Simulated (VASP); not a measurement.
# GaAs: relaxation of the cell

GaAs, F-43m (no. 216), 2 atoms in the cell. PBEsol; PAW potentials As, Ga_d (PBE set).

## Input

INCAR.step1:
```
PREC     = Accurate       # precision mode
ENCUT    = 510            # plane-wave cutoff, eV
EDIFF    = 1E-8           # SCF threshold, eV
ISMEAR   = 0              # smearing method
SIGMA    = 0.02           # smearing width, eV
LREAL    = F              # projectors in reciprocal space
LASPH    = T              # aspherical terms in the spheres
ALGO     = Normal         # electronic algorithm
NELM     = 120            # most SCF steps
LWAVE    = F              # write WAVECAR
LCHARG   = F              # write CHGCAR
GGA      = PS             # functional
IBRION   = 2              # ionic algorithm
ISIF     = 3              # what is computed and relaxed
NSW      = 60             # ionic steps
EDIFFG   = -0.005         # ionic threshold
KPAR     = 2             
```

INCAR.step2, as INCAR.step1 but for:
```
- IBRION = 2
- EDIFFG = -0.005
+ IBRION = 1
+ EDIFFG = -0.001
```

KPOINTS:
```
k-points
0
Gamma
  10 10 10
```

POSCAR.step1:
```
GaAs
1.0
    0.0000000000      2.8268500000      2.8268500000
    2.8268500000      0.0000000000      2.8268500000
    2.8268500000      2.8268500000      0.0000000000
As Ga
1 1
Direct
    0.7500000000      0.7500000000      0.7500000000
    0.0000000000      0.0000000000      0.0000000000
```

Commands (each step's output is kept before the next begins):
```
cat potpaw_PBE.64/As/POTCAR potpaw_PBE.64/Ga_d/POTCAR > POTCAR
cp INCAR.step1 INCAR
cp POSCAR.step1 POSCAR
mpirun -np 2 vasp_std > vasp.out
cp CONTCAR POSCAR
cp INCAR.step2 INCAR
mpirun -np 2 vasp_std > vasp.out
```

## Result

- Volume (A^3): 45.409
- Pressure left (GPa): 0.00
- Ionic steps: 4
- SCF steps in all: 45

Ionic steps:

| Step | Energy (eV) | Volume (A^3/atom) | Pressure (GPa) | SCF steps |
|---|---|---|---|---|
| 1 | -9.09130 | 22.5896 | 0.36 | 14 |
| 2 | -9.09151 | 22.7541 | -0.15 | 8 |
| 3 | -9.09156 | 22.7044 | -0.00 | 7 |
| 4 | -9.09157 | 22.7044 | 0.00 | 16 |

The volume after each pass is 22.7044, 22.7044 A^3/atom.

VASP 6.6.1 took 35 s on 2 cores (AMD EPYC 7R13 (Zen 3)), a shared host.
